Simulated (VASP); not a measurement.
# Si in VASP: further runs

Runs on Si. Level: PBE. Tasks: single point.

All numbers are computed with VASP 6.6.1; they aren't measurements. Logs are shortened: lines on timing, memory, paths and dates and some standing lists are left out, and cuts for length are marked.

**1. The cell of the first run**

The cell holds a slab with vacuum, 10 atoms: a = 3.851 Å, b = 3.851 Å, c = 28.531 Å, α = 90.00°, β = 90.00°, γ = 120.00°.

**2. Single point, PBE**

The input, INCAR:

```
SYSTEM = Si
PREC = Accurate ; ENCUT = 520
EDIFF = 1E-6 ; ISMEAR = 0
SIGMA = 0.05 ; LREAL = .False.
LASPH = .True. ; NELM = 100
ALGO = Normal ; ISIF = 2
LWAVE = .False. ; LCHARG = .False.
LDIPOL = .True. ; IDIPOL = 3
DIPOL = 0.5 0.5 0.500 ; GGA = PE
NBANDS = 31
```

The input, KPOINTS:

```
Automatic mesh
0
Gamma
  1 1 1
  0 0 0
```

The input, POSCAR:

```
Si
1.0
    3.8512806261      0.0000000000      0.0000000000
   -1.9256403131      3.3353068593      0.0000000000
    0.0000000000      0.0000000000     28.5311591833
Si
10
Direct
    0.3333333333      0.6666666667      0.2628704972
    0.6666666667      0.3333333333      0.2909490525
    0.6666666667      0.3333333333      0.3744156098
    0.3333333333      0.6666666667      0.4024941651
    0.3333333333      0.6666666667      0.4859607223
    0.6666666667      0.3333333333      0.5140392777
    0.6666666667      0.3333333333      0.5975058349
    0.3333333333      0.6666666667      0.6255843902
    0.3333333333      0.6666666667      0.7090509475
    0.6666666667      0.3333333333      0.7371295028
```

Potentials or basis: VASP PAW PBE potentials, release 64 (Si).

The run is started by

```sh
$ cat potpaw_PBE.64/Si/POTCAR > POTCAR
$ mpirun -np 1 vasp_gam > vasp.out
```

OUTCAR:

```text
SYSTEM = Si
   PREC = Accurate
   ENCUT = 520
   EDIFF = 1E-6
   ISMEAR = 0
   LREAL = .False.
   LASPH = .True.
   NELM = 100
   ISIF = 2
   GGA = PE

 ion  position               nearest neighbor table
   1  0.333  0.667  0.263-   2 2.36   2 2.36   2 2.36
   2  0.667  0.333  0.291-   1 2.36   1 2.36   1 2.36   3 2.38
   3  0.667  0.333  0.374-   4 2.36   4 2.36   4 2.36   2 2.38
   4  0.333  0.667  0.402-   3 2.36   3 2.36   3 2.36   5 2.38
   5  0.333  0.667  0.486-   6 2.36   6 2.36   6 2.36   4 2.38
   6  0.667  0.333  0.514-   5 2.36   5 2.36   5 2.36   7 2.38
   7  0.667  0.333  0.598-   8 2.36   8 2.36   8 2.36   6 2.38
   8  0.333  0.667  0.626-   7 2.36   7 2.36   7 2.36   9 2.38
   9  0.333  0.667  0.709-  10 2.36  10 2.36  10 2.36   8 2.38
  10  0.667  0.333  0.737-   9 2.36   9 2.36   9 2.36

  LATTYP: Found a hexagonal cell.
 ALAT       =     3.8512806261
 C/A-ratio  =     7.4082264974

  Lattice vectors:

 A1 = (   3.8512806261,   0.0000000000,   0.0000000000)
 A2 = (  -1.9256403131,   3.3353068593,   0.0000000000)
 A3 = (   0.0000000000,   0.0000000000,  28.5311591833)

Analysis of symmetry for initial positions (statically):
=====================================================================
 Subroutine PRICEL returns:
 Original cell was already a primitive cell.

 Routine SETGRP: Setting up the symmetry group for a
 hexagonal supercell.

 Subroutine GETGRP returns: Found 12 space group operations
 (whereof 12 operations were pure point group operations)
 out of a pool of 24 trial point group operations.

The static configuration has the point symmetry D_3d.

Analysis of symmetry for dynamics (positions and initial velocities):
=====================================================================
 Subroutine PRICEL returns:
 Original cell was already a primitive cell.

 Routine SETGRP: Setting up the symmetry group for a
 hexagonal supercell.

 Subroutine GETGRP returns: Found 12 space group operations
 (whereof 12 operations were pure point group operations)
 out of a pool of 24 trial point group operations.

The dynamic configuration has the point symmetry D_3d.

 Subroutine INISYM returns: Found 12 space group operations
 (whereof 12 operations are pure point group operations),
 and found     1 'primitive' translations

----------------------------------------------------------------------------------------

                                     Primitive cell

  volume of cell :     366.4885

  direct lattice vectors                    reciprocal lattice vectors
     3.851280626  0.000000000  0.000000000     0.259653891  0.149911244  0.000000000
    -1.925640313  3.335306859  0.000000000     0.000000000  0.299822488  0.000000000
     0.000000000  0.000000000 28.531159183     0.000000000  0.000000000  0.035049400

  length of vectors
     3.851280626  3.851280626 28.531159183     0.299822488  0.299822488  0.035049400

  position of ions in fractional coordinates (direct lattice)
     0.333333333  0.666666667  0.262870497
     0.666666667  0.333333333  0.290949052
     0.666666667  0.333333333  0.374415610
     0.333333333  0.666666667  0.402494165
     0.333333333  0.666666667  0.485960722
     0.666666667  0.333333333  0.514039278
     0.666666667  0.333333333  0.597505835
     0.333333333  0.666666667  0.625584390
     0.333333333  0.666666667  0.709050948
     0.666666667  0.333333333  0.737129503

  ion indices of the primitive-cell ions
   primitive index   ion index
                 1           1
                 2           2
                 3           3
                 4           4
                 5           5
                 6           6
                 7           7
                 8           8
                 9           9
                10          10

----------------------------------------------------------------------------------------

 KPOINTS: Automatic mesh

Automatic generation of k-mesh.
 Grid dimensions read from file:
 generate k-points for:    1    1    1

 Generating k-lattice:

  Cartesian coordinates                     Fractional coordinates (reciprocal lattice)
     0.259653891  0.149911244  0.000000000     1.000000000 -0.000000000  0.000000000
     0.000000000  0.299822488  0.000000000     0.000000000  1.000000000  0.000000000
     0.000000000  0.000000000  0.035049400     0.000000000  0.000000000  1.000000000

  Length of vectors
     0.299822488  0.299822488  0.035049400

  Shift w.r.t. Gamma in fractional coordinates (k-lattice)
     0.000000000  0.000000000  0.000000000

 Subroutine IBZKPT returns following result:
 ===========================================

 Found      1 irreducible k-points:

 Following reciprocal coordinates:
            Coordinates               Weight
  0.000000  0.000000  0.000000      1.000000
   k-points           NKPTS =      1   k-points in BZ     NKDIM =      1   number of bands    NBANDS=     31
   number of dos      NEDOS =    301   number of ions     NIONS =     10
   total plane-waves  NPLWV = 194400
   dimension x,y,z NGX =    30 NGY =   30 NGZ =  216
   dimension x,y,z NGXF=    60 NGYF=   60 NGZF=  432
   ions per type =              10
   NGX,Y,Z   is equivalent  to a cutoff of  12.95, 12.95, 12.59 a.u.
   NGXF,Y,Z  is equivalent  to a cutoff of  25.90, 25.90, 25.17 a.u.
 SYSTEM =  Si
   PREC   = accura    normal or accurate (medium, high low for compatibility)
   ISTART =      0    job   : 0-new  1-cont  2-samecut
   ICHARG =      2    charge: 1-file 2-atom 10-const
   ISPIN  =      1    spin polarized calculation?
   LNONCOLLINEAR =      F non collinear calculations
   LSORBIT =      F    spin-orbit coupling
   LASPH  =      T    aspherical Exc in radial PAW
   ENCUT  =  520.0 eV  38.22 Ry    6.18 a.u.   7.16  7.16 53.05*2*pi/ulx,y,z
   NELM   =    100;   NELMIN=  2; NELMDL= -5     # of ELM steps
   EDIFF  = 0.1E-05   stopping-criterion for ELM
   LREAL  =      F    real-space projection
[... 7 lines left out ...]
   TEBEG  =    0.0;   TEEND  =   0.0 temperature during run
   PSTRESS=    0.0 pullay stress
   NELECT =      40.0000    total number of electrons
   NUPDOWN=      -1.0000    fix difference up-down
   EMIN   =  10.00;   EMAX   =-10.00  energy-range for DOS
   EFERMI =   0.00;   METHOD = LEGACY
   ISMEAR =     0;   SIGMA  =   0.05  broadening in eV -4-tet -1-fermi 0-gaus
   EFERMI_NEDOS =   21; number of points for ismear=-14 and -15
   IALGO  =     38    algorithm
   IMIX   =      4    mixing-type and parameters
     AMIX     =   0.40;   BMIX     =  1.00
     AMIX_MAG =   1.60;   BMIX_MAG =  1.00
  volume/ion in A,a.u.               =      36.65       247.32
  Fermi-wavevector in a.u.,A,eV,Ry     =   0.782363  1.478451  8.328005  0.612091
  Thomas-Fermi vector in A             =   1.886070
   LORBIT       =      0    0 simple, 1 ext, 2 COOP (PROOUT), +10 PAW based schemes
   GGA     = PE    functional components
   LHFCALC =     F    Hartree Fock is set to
   AEXX    =    0.0000 exact exchange contribution
   IVDW    =     0    specifies the selected vdW correction
   LEPSILON=     F    determine dielectric tensor
   LRPA    =     F    only Hartree local field effects (RPA)
 non-spin polarized calculation
 Gauss-broadening in eV      SIGMA  =   0.05
  energy-cutoff  :      520.00
  volume of cell :      366.49
 maximum number of plane-waves:      4911
 NGX is ok and might be reduce to    30
   NGX = 15   NGY = 15   NGZ =107

 number of electron      40.0000003 magnetization

 dipolmoment           0.000000      0.000000     -0.000000 electrons x Angstroem

 Free energy of the ion-electron system (eV)
  ---------------------------------------------------
  ext. energy  EPLUGINS =         0.00000000
  ---------------------------------------------------
  free energy    TOTEN  =       -10.70618541 eV

  energy without entropy =      -10.70618534  energy(sigma->0) =      -10.70618537

 E-fermi :   1.2266     XC(G=0):  -5.6630

 val. band max:        1.0369184861   @ k =   0.0000   0.0000   0.0000
 cond. band min:       1.4118530869   @ k =   0.0000   0.0000   0.0000
 fundamental gap:      0.3749346008
 Fermi energy:         1.2266237737

 k-point     1 :       0.0000    0.0000    0.0000
  band No.  band energies     occupation
      1     -11.3200      2.00000
      2     -10.7710      2.00000
      3     -10.1325      2.00000
      4      -9.3055      2.00000
      5      -8.9839      2.00000
      6      -5.9609      2.00000
[... 23 lines left out ...]
     30       4.0063      0.00000
     31       4.0063      0.00000

------------------------ aborting loop because EDIFF is reached ----------------------------------------

 vacuum level on the upper side and lower side of the slab       (xc-potential included)        -0.153        -0.153

  FORCE on cell =-STRESS in cart. coord.  units (eV):
  Direction    XX          YY          ZZ          XY          YZ          ZX
  --------------------------------------------------------------------------------------
  -------------------------------------------------------------------------------------
  Total       30.3239427     30.3239427     16.3553570     -0.0000000      0.0000000      0.0000000
  in kB      132.5671353    132.5671353     71.5006901     -0.0000000      0.0000000      0.0000000
  external PRESSURE =     112.2116536 kB  Pullay stress =       0.0000000 kB

 VOLUME and BASIS-vectors are now :
 -----------------------------------------------------------------------------
  energy-cutoff  :      520.00
  volume of cell :      366.49
      direct lattice vectors                 reciprocal lattice vectors
     3.851280626  0.000000000  0.000000000     0.259653891  0.149911244  0.000000000
    -1.925640313  3.335306859  0.000000000     0.000000000  0.299822488  0.000000000
     0.000000000  0.000000000 28.531159183     0.000000000  0.000000000  0.035049400

 POSITION                                       TOTAL-FORCE (eV/Angst)
 -----------------------------------------------------------------------------------
     -0.00000      2.22354      7.50000        -0.000000      0.000000      0.729995
      1.92564      1.11177      8.30111         0.000000      0.000000     -2.541429
      1.92564      1.11177     10.68251         0.000000     -0.000000      1.415749
     -0.00000      2.22354     11.48363        -0.000000      0.000000     -1.262223
     -0.00000      2.22354     13.86502        -0.000000      0.000000      1.172646
      1.92564      1.11177     14.66614         0.000000     -0.000000     -1.172646
      1.92564      1.11177     17.04753        -0.000000     -0.000000      1.262223
     -0.00000      2.22354     17.84865        -0.000000      0.000000     -1.415749
     -0.00000      2.22354     20.23005         0.000000      0.000000      2.541429
      1.92564      1.11177     21.03116         0.000000      0.000000     -0.729995
 -----------------------------------------------------------------------------------
    total drift:                               -0.000000     -0.000000      0.000000

  FREE ENERGIE OF THE ION-ELECTRON SYSTEM (eV)
  ---------------------------------------------------
  free  energy   TOTEN  =       -10.7061854057 eV

  energy  without entropy=      -10.7061853432  energy(sigma->0) =      -10.70618537

 vacuum level on the upper side and lower side of the slab         6.668         6.668
```

Wall time 78 s (1 thread of Intel Xeon 8259CL, shared host); peak memory 0.42 GiB.

What came out:

- Free energy: -10.7062 eV
- Largest force: 2.541 eV/Å

Forces in eV/Å, atoms in the order of the input:
```
Si   0.000  0.000  0.730
Si   0.000  0.000 -2.541
Si   0.000  0.000  1.416
Si   0.000  0.000 -1.262
Si   0.000  0.000  1.173
Si   0.000  0.000 -1.173
Si   0.000  0.000  1.262
Si   0.000  0.000 -1.416
Si   0.000  0.000  2.541
Si   0.000  0.000 -0.730
```

Caveat: the k points lie up to 1.88 Å⁻¹ apart.

[end of part 1 of 2]
